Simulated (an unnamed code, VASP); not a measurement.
# C (Graphite) in two plane-wave programs

One calculation is typed for both programs; each brings its own data sets and cutoff. How far apart do they land? The cell is taken from a series of VASP runs on this material, whose earlier steps may have relaxed, scaled or displaced it; both programs get it as it stands.

Main program and level: unnamed code; plane waves, with VASP 6.6.1 beside it; band structure at HSE06.

**1. The starting structure**

It takes space group P6_3/mmc (No. 194, hexagonal). The conventional cell has a = 2.464 Å, b = 2.464 Å, c = 6.711 Å, α = 90.00°, β = 90.00°, γ = 120.00°. Nearest to C lie 3 C at 1.42 Å. Nearest to C lie 3 C at 1.42 Å.

Structure file:

```
C
1.0
     2.46400    0.00000    0.00000
    -1.23200    2.13389    0.00000
     0.00000    0.00000    6.71100
C
4
Direct
  0.66667 0.33333 0.75000
  0.33333 0.66667 0.25000
  0.00000 0.00000 0.75000
  0.00000 0.00000 0.25000
```

**2. VASP: band structure, HSE06**

A single point gives forces, pressure and levels at one fixed geometry, so differences don't come from the geometry; what else differs is listed under the comparison.

Lines of VASP's logs that name or quote its potential files are left out.

The run reads the wave functions of an earlier VASP run, which isn't shown here.

The input, INCAR:

```
SYSTEM = C
PREC = Accurate
ENCUT = 460
EDIFF = 1E-06
NELM = 100
ISMEAR = 0
SIGMA = 0.03
LREAL = .FALSE.
ALGO = Normal
LHFCALC = .TRUE.
AEXX = 0.25
GGA = PE
HFSCREEN = 0.2
LASPH = .TRUE.
NBANDS = 14
PRECFOCK = Fast
LORBIT = 11
LWAVE = .FALSE.
LCHARG = .FALSE.
KPAR = 8
```

The input, POSCAR:

```
C
1.0
    2.4640000000      0.0000000000      0.0000000000
   -1.2320000000      2.1338865949      0.0000000000
    0.0000000000      0.0000000000      6.7110000000
C
4
Direct
    0.6666666667      0.3333333333      0.7500000000
    0.3333333333      0.6666666667      0.2500000000
    0.0000000000      0.0000000000      0.7500000000
    0.0000000000      0.0000000000      0.2500000000
```

The input, KPOINTS:

```
Automatic mesh
0
Gamma
7 7 2
0 0 0
```

The input, KPOINTS_OPT:

```
Line mode
10
Line-mode
Reciprocal
  0.00000000   0.00000000   0.00000000 GAMMA
  0.50000000   0.00000000   0.00000000 M

  0.50000000   0.00000000   0.00000000 M
  0.33333333   0.33333333   0.00000000 K

  0.33333333   0.33333333   0.00000000 K
  0.00000000   0.00000000   0.00000000 GAMMA

  0.00000000   0.00000000   0.00000000 GAMMA
  0.00000000   0.00000000   0.50000000 A

  0.00000000   0.00000000   0.50000000 A
  0.50000000   0.00000000   0.50000000 L

  0.50000000   0.00000000   0.50000000 L
  0.33333333   0.33333333   0.50000000 H

  0.33333333   0.33333333   0.50000000 H
  0.00000000   0.00000000   0.50000000 A

  0.50000000   0.00000000   0.50000000 L
  0.50000000   0.00000000   0.00000000 M

  0.33333333   0.33333333   0.00000000 K
  0.33333333   0.33333333   0.50000000 H
```

The projector-augmented-wave data sets are C (PBE family, release 64).

Run with:

```console
> mpirun -np 8 vasp_std
```

Numbers of over 12 decimals in the logs are rounded to 6 here.

Log:

```text
[banner, memory and clock lines left out]
running    8 mpi-ranks, on    1 nodes
 distrk:  each k-point on    1 cores,    8 groups
 distr:  one band on    1 cores,    1 groups

 POSCAR found type information on POSCAR C
 POSCAR found :  1 types and       4 ions
|                                                                             |
|           W    W    AA    RRRRR   N    N  II  N    N   GGGG   !!!           |
|           W    W   A  A   R    R  NN   N  II  NN   N  G    G  !!!           |
|           W    W  A    A  R    R  N N  N  II  N N  N  G       !!!           |
|           W WW W  AAAAAA  RRRRR   N  N N  II  N  N N  G  GGG   !            |
|           WW  WW  A    A  R   R   N   NN  II  N   NN  G    G                |
|           W    W  A    A  R    R  N    N  II  N    N   GGGG   !!!           |
|                                                                             |
|     For optimal performance we recommend to set                             |
|       NCORE = 2 up to number-of-cores-per-socket                            |
|     NCORE specifies how many cores store one orbital (NPAR=cpu/NCORE).      |
|     This setting can greatly improve the performance of VASP for DFT.       |
|     The default, NCORE=1 might be grossly inefficient on modern             |
|     multi-core architectures or massively parallel machines. Do your        |
|     Unfortunately you need to use the default for GW and RPA                |
|     calculations (for HF NCORE is supported but not extensively tested      |
|     yet).                                                                   |
|                                                                             |

 LDA part: xc-table for (Slater+PW92), standard interpolation
 found WAVECAR, reading the header
 POSCAR, INCAR and KPOINTS ok, starting setup
 FFT: planning ... GRIDC
 FFT: planning ... GRID_SOFT
 FFT: planning ... GRID
 reading WAVECAR
 the WAVECAR file was read successfully
 initial charge from wavefunction
 entering main loop
       N       E                     dE             d eps       ncg     rms          rms(c)
DAV:   1    -0.423986658151E+02   -0.42399E+02   -0.10182E+00   448   0.102E+01    0.144E+00
DAV:   2    -0.424046596886E+02   -0.59939E-02   -0.24060E-02   538   0.117E+00    0.973E-01
DAV:   3    -0.424034788282E+02    0.11809E-02   -0.69970E-04   568   0.228E-01    0.549E-01
DAV:   4    -0.424030911923E+02    0.38764E-03   -0.16448E-04   544   0.119E-01    0.305E-01
DAV:   5    -0.424029784194E+02    0.11277E-03   -0.39324E-05   562   0.617E-02    0.172E-01
DAV:   6    -0.424029429870E+02    0.35432E-04   -0.11815E-05   556   0.351E-02    0.962E-02
DAV:   7    -0.424029330247E+02    0.99623E-05   -0.39256E-06   544   0.203E-02    0.540E-02
DAV:   8    -0.424029307480E+02    0.22767E-05   -0.13277E-06   380   0.120E-02    0.310E-02
DAV:   9    -0.424029305049E+02    0.24308E-06   -0.70763E-07   308   0.915E-03
   1 F= -.42402931E+02 E0= -.42402931E+02  d E =-.197412E-15
 Start KPOINTS_OPT (optional k-point list driver)
k-point batch [1-16\90]
       N       E                     dE             ncg
DAV:   1    -0.147350882237E+03   -0.81163E+04      448
DAV:   2    -0.137478086041E+04   -0.12274E+04      588
DAV:   3    -0.147723134670E+04   -0.10245E+03      562
DAV:   4    -0.147895734639E+04   -0.17260E+01      580
DAV:   5    -0.147898581668E+04   -0.28470E-01      568
DAV:   6    -0.147898632478E+04   -0.50810E-03      556
DAV:   7    -0.147898633716E+04   -0.12373E-04      494
DAV:   8    -0.147898633756E+04   -0.40500E-06      398
[...]
k-point batch [81-90\90]
       N       E                     dE             ncg
DAV:   1     0.422353405117E+04   -0.84037E+04      280
DAV:   2     0.362701952020E+04   -0.59651E+03      328
DAV:   3     0.359502587332E+04   -0.31994E+02      352
DAV:   4     0.359454955901E+04   -0.47631E+00      370
DAV:   5     0.359454427938E+04   -0.52796E-02      370
DAV:   6     0.359454418942E+04   -0.89961E-04      376
DAV:   7     0.359454418711E+04   -0.23048E-05      352
DAV:   8     0.359454418703E+04   -0.78375E-07      296
```

Hardware: 8 MPI ranks of Intel Xeon Platinum 8488C (Sapphire Rapids), shared host.

OUTCAR, selected parts (step 2):

```text
ion  position               nearest neighbor table
   1  0.667  0.333  0.750-   3 1.42   3 1.42   3 1.42
   2  0.333  0.667  0.250-   4 1.42   4 1.42   4 1.42
   3  0.000  0.000  0.750-   1 1.42   1 1.42   1 1.42
   4  0.000  0.000  0.250-   2 1.42   2 1.42   2 1.42

  LATTYP: Found a hexagonal cell.
 ALAT       =     2.4640000000
 C/A-ratio  =     2.7236201299

 Subroutine GETGRP returns: Found 24 space group operations
 (whereof 12 operations were pure point group operations)

The static configuration has the point symmetry D_3d.
 The point group associated with its full space group is D_6h.

 Found     16 irreducible k-points:

   k-points           NKPTS =     16   k-points in BZ     NKDIM =     98   number of bands    NBANDS=     14

   dimension x,y,z NGX =    18 NGY =   18 NGZ =   48
   dimension x,y,z NGXF=    36 NGYF=   36 NGZF=   96

   ENCUT  =  460.0 eV  33.81 Ry    5.81 a.u.   4.31  4.31 11.74*2*pi/ulx,y,z

   NELECT =      16.0000    total number of electrons

 k-points in reciprocal lattice and weights: Automatic mesh
   0.00000000  0.00000000  0.00000000       0.010
   0.14285714  0.00000000  0.00000000       0.061
   0.28571429  0.00000000  0.00000000       0.061
   0.42857143  0.00000000  0.00000000       0.061
   0.14285714  0.14285714  0.00000000       0.061
   0.28571429  0.14285714  0.00000000       0.122
   0.42857143  0.14285714  0.00000000       0.061
   0.28571429  0.28571429  0.00000000       0.061
   0.00000000  0.00000000  0.50000000       0.010
[...]
0.42857143  0.14285714  0.50000000       0.061
   0.28571429  0.28571429  0.50000000       0.061

  exchange ACFDT corr.  =         0.00000000  see jH, gK, PRB 81, 115126

 average (electrostatic) potential at core
       1 -46.9945       2 -46.9945       3 -47.0338       4 -47.0338

 E-fermi :   3.6697

 k-point     1 :       0.0000    0.0000    0.0000
  band No.  band energies     occupation
    ...
      4      -3.0774      2.00000
      5       0.6456      2.00000
      6       0.6456      2.00000
      7       0.6655      2.00000
      8       0.6655      2.00000
      9       9.2830      0.00000
     10      13.9126      0.00000
     11      13.9126      0.00000
     12      13.9677      0.00000
     13      13.9678      0.00000
    ...

 k-point     2 :       0.1429    0.0000    0.0000
  band No.  band energies     occupation
    ...
      4      -2.4546      2.00000
      5      -1.2787      2.00000
      6      -1.2200      2.00000
      7      -0.3118      2.00000
      8      -0.2711      2.00000
      9       9.8917      0.00000
     10      13.8725      0.00000
     11      14.0349      0.00000
     12      15.7878      0.00000
     13      15.9695      0.00000
    ...

 k-point     3 :       0.2857    0.0000    0.0000
  band No.  band energies     occupation
    ...
      4      -5.1138      2.00000
      5      -2.6175      2.00000
      6      -1.9174      2.00000
      7      -1.8628      2.00000
      8      -0.6487      2.00000
      9      11.4834      0.00000
     10      11.7092      0.00000
     11      12.3844      0.00000
     12      13.2517      0.00000
     13      13.6008      0.00000
    ...

  energy-cutoff  :      460.00
  volume of cell :       35.29
      direct lattice vectors                 reciprocal lattice vectors
     2.464000000  0.000000000  0.000000000     0.405844156  0.234314233  0.000000000
    -1.232000000  2.133886595  0.000000000     0.000000000  0.468628465  0.000000000
     0.000000000  0.000000000  6.711000000     0.000000000  0.000000000  0.149009090

 POSITION                                       TOTAL-FORCE (eV/Angst)
 -----------------------------------------------------------------------------------
      1.23200      0.71130      5.03325         0.000000      0.000000     -0.000000
     -0.00000      1.42259      1.67775         0.000000     -0.000000      0.000000
      0.00000      0.00000      5.03325         0.000000     -0.000000     -0.000000
      0.00000      0.00000      1.67775        -0.000000      0.000000      0.000000
 -----------------------------------------------------------------------------------
    total drift:                                0.000000     -0.000000     -0.000000

  FREE ENERGIE OF THE ION-ELECTRON SYSTEM (eV)
  ---------------------------------------------------
  free  energy   TOTEN  =       -42.4029305049 eV

  energy  without entropy=      -42.4029305049  energy(sigma->0) =      -42.40293050

 total charge
# of ion       s       p       d       tot
------------------------------------------
    1        0.870   1.784   0.000   2.654
    2        0.870   1.784   0.000   2.654
    3        0.871   1.780   0.000   2.650
    4        0.871   1.780   0.000   2.650
--------------------------------------------------
tot          3.481   7.127   0.000  10.608

[... 3 further parts left out ...]
```

[end of part 1 of 2]

[Lines on the potential files, build, host, timing and source positions are cut from VASP's logs without a mark.]

[Logs are printed without paths, hosts, clocks, repeated set-up lines and the standing remarks that a program may print on its own settings, such as how far it seeks lower states.]

[Hosts, paths, dates, database ids (printed as entryN), source tags and the programs' standing remarks are cut or masked in the printed files.]
